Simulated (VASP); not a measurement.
# Si (P2_1/m) in VASP: a series of runs

Si is run at these levels: r2SCAN; tasks: single point.

Everything below comes from runs of VASP 6.6.1. Logs are shortened: lines on timing, memory, paths and dates and some standing lists are left out, and cuts for length are marked.

### Step 1. The cell of the first run

It takes space group P2_1/m (No. 11, monoclinic). Conventional cell: a = 2.494 Å, b = 2.629 Å, c = 9.162 Å, α = 90.00°, β = 96.25°, γ = 90.00°. Si (site symmetry m) has 10 Si at 2.49 to 3.02 Å within 3.3 Å. Si (site symmetry m) has 8 Si at 2.49 to 2.63 Å within 3.3 Å.

### Step 2. Single point, r2SCAN

Input file POSCAR:

```
Si
1.0
    1.3145004514     -2.2767815684      0.0000000000
    0.0000000000      0.0000000000     -2.4937990725
    7.8870027083      4.5535631368     -0.9975196290
Si
4
Direct
    0.0000000000     -0.3500000000      0.8750000000
    0.5000000000     -0.0500000000      0.1250000000
    0.0000000000     -0.1500000000      0.3750000000
    0.5000000000     -0.2500000000      0.6250000000
```

Input file INCAR.step1:

```
  ALGO = Normal
  EDIFF = 1E-4
  ENCUT = 520
  GGA = PE
  ISMEAR = 0
  LASPH = True
  LCHARG = False
  LREAL = False
  LWAVE = True
  NBANDS = 16
  NELM = 80
  PREC = Accurate
  SIGMA = 0.15
```

Input file INCAR.step2:

```
  ALGO = Normal
  EDIFF = 1E-6
  ENCUT = 520
  ISIF = 2
  ISMEAR = 0
  ISTART = 1
  LASPH = True
  LCHARG = False
  LMIXTAU = True
  LREAL = False
  LWAVE = False
  METAGGA = R2SCAN
  NBANDS = 16
  NELM = 80
  PREC = Accurate
  SIGMA = 0.15
```

Input file KPOINTS:

```
k-points
0
Gamma
  22 23 7
```

Potentials or basis: VASP PAW PBE potentials, release 64 (Si).

Command:

```sh
cat potpaw_PBE.64/Si/POTCAR > POTCAR
cp INCAR.step1 INCAR
mpirun -np 1 vasp_std > vasp.out
cp INCAR.step2 INCAR
mpirun -np 1 vasp_std > vasp.out
```

OUTCAR:

```text
EDIFF = 1E-6
   ENCUT = 520
   ISIF = 2
   ISMEAR = 0
   ISTART = 1
   LASPH = True
   LREAL = False
   METAGGA = R2SCAN
   NELM = 80
   PREC = Accurate

 ion  position               nearest neighbor table
   1  0.000  0.650  0.875-   4 2.63   4 2.63   2 2.81   2 2.81   2 3.02   2 3.02
   2  0.500  0.950  0.125-   3 2.63   3 2.63   1 2.81   1 2.81   1 3.02   1 3.02
   3  0.000  0.850  0.375-   4 2.63   2 2.63   2 2.63   4 2.63
   4  0.500  0.750  0.625-   1 2.63   3 2.63   1 2.63   3 2.63

  LATTYP: Found a simple monoclinic cell.
 ALAT       =     2.4937990725
 B/A-ratio  =     1.0542152059
 C/A-ratio  =     3.6737496383
 COS(beta)  =    -0.1088805823

  Lattice vectors:

 A1 = (   0.0000000000,   0.0000000000,  -2.4937990725)
 A2 = (   1.3145004514,  -2.2767815684,   0.0000000000)
 A3 = (  -7.8870027083,  -4.5535631368,   0.9975196290)

Analysis of symmetry for initial positions (statically):
=====================================================================
 Subroutine PRICEL returns:
 Original cell was already a primitive cell.

 Routine SETGRP: Setting up the symmetry group for a
 simple monoclinic supercell.

 Subroutine GETGRP returns: Found  4 space group operations
 (whereof  2 operations were pure point group operations)
 out of a pool of  4 trial point group operations.

The static configuration has the point symmetry C_1h.
 The point group associated with its full space group is C_2h.

Analysis of symmetry for dynamics (positions and initial velocities):
=====================================================================
 Subroutine PRICEL returns:
 Original cell was already a primitive cell.

 Routine SETGRP: Setting up the symmetry group for a
 simple monoclinic supercell.

 Subroutine GETGRP returns: Found  4 space group operations
 (whereof  2 operations were pure point group operations)
 out of a pool of  4 trial point group operations.

The dynamic configuration has the point symmetry C_1h.
 The point group associated with its full space group is C_2h.

 Subroutine INISYM returns: Found  4 space group operations
 (whereof  2 operations are pure point group operations),
 and found     1 'primitive' translations

----------------------------------------------------------------------------------------

                                     Primitive cell

  volume of cell :      59.7081

  direct lattice vectors                    reciprocal lattice vectors
     1.314500451 -2.276781568  0.000000000     0.190186317 -0.329412365  0.000000000
     0.000000000  0.000000000 -2.493799072    -0.038037263 -0.021960824 -0.400994615
     7.887002708  4.553563137 -0.997519629     0.095093159  0.054902061  0.000000000

  length of vectors
     2.629000903  2.493799072  9.161593441     0.380372635  0.403392852  0.109804122

  position of ions in fractional coordinates (direct lattice)
     0.000000000  0.650000000  0.875000000
     0.500000000  0.950000000  0.125000000
     0.000000000  0.850000000  0.375000000
     0.500000000  0.750000000  0.625000000

  ion indices of the primitive-cell ions
   primitive index   ion index
                 1           1
                 2           2
                 3           3
                 4           4

----------------------------------------------------------------------------------------

 KPOINTS: k-points

Automatic generation of k-mesh.
 Grid dimensions read from file:
 generate k-points for:   22   23    7

 Generating k-lattice:

  Cartesian coordinates                     Fractional coordinates (reciprocal lattice)
     0.008644833 -0.014973289  0.000000000     0.045454545  0.000000000  0.000000000
    -0.001653794 -0.000954818 -0.017434548     0.000000000  0.043478261  0.000000000
     0.013584737  0.007843152  0.000000000    -0.000000000  0.000000000  0.142857143

  Length of vectors
     0.017289665  0.017538820  0.015686303

  Shift w.r.t. Gamma in fractional coordinates (k-lattice)
     0.000000000  0.000000000  0.000000000

 Subroutine IBZKPT returns following result:
 ===========================================

 Found    972 irreducible k-points:

 Following reciprocal coordinates:
            Coordinates               Weight
  0.000000  0.000000  0.000000      1.000000
  0.045455  0.000000 -0.000000      2.000000
  0.090909  0.000000 -0.000000      2.000000
  0.136364  0.000000  0.000000      2.000000
  0.181818  0.000000 -0.000000      2.000000
  0.227273  0.000000 -0.000000      2.000000
[... 16 lines left out ...]
  0.454545  0.043478  0.000000      4.000000
  0.500000  0.043478  0.000000      2.000000
 [... further k-points ...]
   k-points           NKPTS =    972   k-points in BZ     NKDIM =    972   number of bands    NBANDS=     16
   number of dos      NEDOS =    301   number of ions     NIONS =      4
   total plane-waves  NPLWV =  28000
   dimension x,y,z NGX =    20 NGY =   20 NGZ =   70
   dimension x,y,z NGXF=    40 NGYF=   40 NGZF=  140
   ions per type =               4
   NGX,Y,Z   is equivalent  to a cutoff of  12.65, 13.33, 12.70 a.u.
   NGXF,Y,Z  is equivalent  to a cutoff of  25.29, 26.67, 25.40 a.u.
 SYSTEM =  unknown system
   PREC   = accura    normal or accurate (medium, high low for compatibility)
   ISTART =      1    job   : 0-new  1-cont  2-samecut
   ICHARG =      0    charge: 1-file 2-atom 10-const
   ISPIN  =      1    spin polarized calculation?
   LNONCOLLINEAR =      F non collinear calculations
   LSORBIT =      F    spin-orbit coupling
   LASPH  =      T    aspherical Exc in radial PAW
   ENCUT  =  520.0 eV  38.22 Ry    6.18 a.u.   4.89  4.64 17.03*2*pi/ulx,y,z
   NELM   =     80;   NELMIN=  2; NELMDL=  0     # of ELM steps
   EDIFF  = 0.1E-05   stopping-criterion for ELM
   LREAL  =      F    real-space projection
[... 7 lines left out ...]
   TEBEG  =    0.0;   TEEND  =   0.0 temperature during run
   PSTRESS=    0.0 pullay stress
   NELECT =      16.0000    total number of electrons
   NUPDOWN=      -1.0000    fix difference up-down
   EMIN   =  10.00;   EMAX   =-10.00  energy-range for DOS
   EFERMI =   0.00;   METHOD = LEGACY
   ISMEAR =     0;   SIGMA  =   0.15  broadening in eV -4-tet -1-fermi 0-gaus
   EFERMI_NEDOS =   21; number of points for ismear=-14 and -15
   IALGO  =     38    algorithm
   IMIX   =      4    mixing-type and parameters
     AMIX     =   0.40;   BMIX     =  1.00
     AMIX_MAG =   1.60;   BMIX_MAG =  1.00
  volume/ion in A,a.u.               =      14.93       100.73
  Fermi-wavevector in a.u.,A,eV,Ry     =   1.055448  1.994508 15.156498  1.113971
  Thomas-Fermi vector in A             =   2.190647
   LORBIT       =      0    0 simple, 1 ext, 2 COOP (PROOUT), +10 PAW based schemes
   METAGGA = R2SCAN    functional components
   LHFCALC =     F    Hartree Fock is set to
   AEXX    =    0.0000 exact exchange contribution
   IVDW    =     0    specifies the selected vdW correction
   LEPSILON=     F    determine dielectric tensor
   LRPA    =     F    only Hartree local field effects (RPA)
 non-spin polarized calculation
 Gauss-broadening in eV      SIGMA  =   0.15
  energy-cutoff  :      520.00
  volume of cell :       59.71
 maximum number of plane-waves:      1630
 NGX is ok and might be reduce to    20
   NGX =  9   NGY =  9   NGZ = 33

 number of electron      16.0000001 magnetization

 Free energy of the ion-electron system (eV)
  ---------------------------------------------------
  ext. energy  EPLUGINS =         0.00000000
  ---------------------------------------------------
  free energy    TOTEN  =       -32.92489418 eV

  energy without entropy =      -32.90643163  energy(sigma->0) =      -32.91566290

 E-fermi :   9.5470     XC(G=0): -11.6397

 val. band max:        9.5467384199   @ k =   0.3182  -0.3913   0.1429
 cond. band min:       9.5494785067   @ k =   0.2727   0.0000   0.2857
 fundamental gap:      0.0027400868
 Fermi energy:         9.5470479591

 k-point     1 :       0.0000    0.0000    0.0000
  band No.  band energies     occupation
      1      -5.2805      2.00000
      2      -3.4554      2.00000
      3      -3.4168      2.00000
      4       1.5978      2.00000
      5       2.4144      2.00000
      6      10.5830      0.00000
[... 8 lines left out ...]
     15      17.9691      0.00000
     16      18.4495      0.00000

 k-point     2 :       0.0455    0.0000   -0.0000
  band No.  band energies     occupation
      1      -5.2346      2.00000
      2      -3.4100      2.00000
      3      -3.3715      2.00000
      4       1.6417      2.00000
      5       2.4583      2.00000
      6      10.6187      0.00000
[... 8 lines left out ...]
     15      18.4189      0.00000
     16      18.9998      0.00000

 k-point     3 :       0.0909    0.0000   -0.0000
  band No.  band energies     occupation
      1      -5.0972      2.00000
      2      -3.2738      2.00000
      3      -3.2355      2.00000
      4       1.7732      2.00000
      5       2.5902      2.00000
      6      10.7185      0.00000
[... 8 lines left out ...]
     15      19.1602      0.00000
     16      19.6402      0.00000

 k-point     4 :       0.1364    0.0000    0.0000
  band No.  band energies     occupation
      1      -4.8683      2.00000
      2      -3.0471      2.00000
      3      -3.0093      2.00000
      4       1.9912      2.00000
      5       2.8100      2.00000
      6      10.6545      0.00000
[... 8 lines left out ...]
     15      19.5999      0.00000
     16      19.9307      0.00000

 k-point     5 :       0.1818    0.0000   -0.0000
  band No.  band energies     occupation
      1      -4.5484      2.00000
      2      -2.7302      2.00000
      3      -2.6931      2.00000
      4       2.2937      2.00000
      5       3.1176      2.00000
      6       9.1131      1.99996
[... 8 lines left out ...]
     15      19.9047      0.00000
     16      20.1217      0.00000

 k-point     6 :       0.2273    0.0000   -0.0000
  band No.  band energies     occupation
      1      -4.1379      2.00000
      2      -2.3239      2.00000
      3      -2.2876      2.00000
      4       2.6758      2.00000
      5       3.5130      2.00000
      6       7.6415      2.00000
[... 8 lines left out ...]
     15      20.0422      0.00000
     16      20.3817      0.00000

 k-point     7 :       0.2727    0.0000    0.0000
  band No.  band energies     occupation
      1      -3.6375      2.00000
      2      -1.8289      2.00000
      3      -1.7938      2.00000
      4       3.1229      2.00000
      5       3.9961      2.00000
      6       6.2603      2.00000
[... 8 lines left out ...]
     15      19.9051      0.00000
     16      20.4374      0.00000

 k-point     8 :       0.3182    0.0000   -0.0000
  band No.  band energies     occupation
      1      -3.0480      2.00000
      2      -1.2466      2.00000
      3      -1.2128      2.00000
      4       3.5516      2.00000
      5       4.5667      2.00000
      6       5.0558      2.00000
[... 8 lines left out ...]
     15      19.8557      0.00000
     16      19.9416      0.00000

 k-point     9 :       0.3636    0.0000    0.0000
  band No.  band energies     occupation
      1      -2.3704      2.00000
      2      -0.5794      2.00000
      3      -0.5472      2.00000
      4       3.2826      2.00000
      5       4.7088      2.00000
      6       5.2234      2.00000
[... 8 lines left out ...]
     15      20.4003      0.00000
     16      20.4407      0.00000
[... 172 lines left out ...]
 k-point    19 :       0.2727    0.0435    0.0000
  band No.  band energies     occupation
      1      -3.5913      2.00000
      2      -1.8306      2.00000
      3      -1.7006      2.00000
      4       3.1516      2.00000
      5       4.0547      2.00000
      6       6.3020      2.00000
[... 8 lines left out ...]
     15      20.3128      0.00000
     16      20.8622      0.00000

 k-point    20 :       0.3182    0.0435   -0.0000
  band No.  band energies     occupation
      1      -3.0019      2.00000
      2      -1.2487      2.00000
      3      -1.1196      2.00000
      4       3.5845      2.00000
      5       4.6166      2.00000
      6       5.1025      2.00000
[... 8 lines left out ...]
     15      19.7207      0.00000
     16      20.4700      0.00000

 k-point    21 :       0.3636    0.0435   -0.0000
  band No.  band energies     occupation
      1      -2.3245      2.00000
      2      -0.5817      2.00000
      3      -0.4539      2.00000
      4       3.3261      2.00000
      5       4.7290      2.00000
      6       5.2843      2.00000
[... 8 lines left out ...]
     15      19.5131      0.00000
     16      20.2875      0.00000

 k-point    22 :       0.4091    0.0435    0.0000
  band No.  band energies     occupation
      1      -1.5604      2.00000
      2       0.1653      2.00000
      3       0.2907      2.00000
      4       2.2958      2.00000
      5       4.1373      2.00000
      6       4.2589      2.00000
[... 8 lines left out ...]
     15      20.0224      0.00000
     16      20.6139      0.00000

 k-point    23 :       0.4545    0.0435    0.0000
  band No.  band energies     occupation
      1      -0.7114      2.00000
      2       0.9725      2.00000
      3       1.0864      2.00000
      4       1.2344      2.00000
      5       3.0889      2.00000
      6       3.2042      2.00000
[... 8 lines left out ...]
     15      20.6629      0.00000
     16      21.1469      0.00000

 k-point    24 :       0.5000    0.0435    0.0000
  band No.  band energies     occupation
      1       0.2193      2.00000
      2       0.2193      2.00000
      3       1.6287      2.00000
      4       1.6287      2.00000
      5       2.4688      2.00000
      6       2.4688      2.00000
[... 8 lines left out ...]
     15      21.2872      0.00000
     16      21.2872      0.00000

 [... further k-points ...]
[... 5 lines left out ...]
  --------------------------------------------------------------------------------------
  -------------------------------------------------------------------------------------
  Total        0.3727803     -0.4829421     -0.6267231      0.7410773      0.6823528      1.1818699
  in kB       10.0029923    -12.9590193    -16.8171617     19.8856854     18.3099009     31.7136838
  external PRESSURE =      -6.5910629 kB  Pullay stress =       0.0000000 kB

 VOLUME and BASIS-vectors are now :
 -----------------------------------------------------------------------------
  energy-cutoff  :      520.00
  volume of cell :       59.71
      direct lattice vectors                 reciprocal lattice vectors
     1.314500451 -2.276781568  0.000000000     0.190186317 -0.329412365  0.000000000
     0.000000000  0.000000000 -2.493799072    -0.038037263 -0.021960824 -0.400994615
     7.887002708  4.553563137 -0.997519629     0.095093159  0.054902061  0.000000000

 POSITION                                       TOTAL-FORCE (eV/Angst)
 -----------------------------------------------------------------------------------
      6.90113      3.98437     -2.49380        -0.147441     -0.085125     -0.304678
      1.64313     -0.56920     -2.49380         0.147441      0.085125      0.304678
      2.95763      1.70759     -2.49380        -0.020374     -0.011763      0.052276
      5.58663      1.70759     -2.49380         0.020374      0.011763     -0.052276
 -----------------------------------------------------------------------------------
    total drift:                               -0.000000     -0.000000     -0.000000

  FREE ENERGIE OF THE ION-ELECTRON SYSTEM (eV)
  ---------------------------------------------------
  free  energy   TOTEN  =       -32.9248941838 eV

  energy  without entropy=      -32.9064316259  energy(sigma->0) =      -32.91566290
```

It took 33 min on 1 thread of Oxide Virtual Turin-like, shared host; peak memory 0.65 GiB.

What came out:

```yaml
Free_energy: -32.9249 eV
Pressure: -0.7 GPa
Largest_force: 0.349 eV/Å
Band_gap_on_the_k_mesh: zero (bands 8 and 9 overlap by 7.94 eV)
```

Forces on the atoms (eV/Å):
```
Si  -0.147 -0.085 -0.305
Si   0.147  0.085  0.305
Si  -0.020 -0.012  0.052
Si   0.020  0.012 -0.052
```

Levels at points of the mesh, in eV from the Fermi level:
```csv
k point,band 4,band 5,band 6,band 7,band 8,band 9,band 10,band 11,band 12,band 13
"(0.00, 0.00, 0.00)",-7.95,-7.13,1.04,1.16,5.49,6.77,7.06,7.10,7.81,7.95
"(0.50, 0.00, 0.00)",-7.96,-7.13,-7.13,-2.62,-2.62,-1.83,-1.83,5.43,5.43,7.02
```

Caveat: the PAW data sets were made with another functional, which shifts forces and pressure a little.

[end of part 1 of 2]
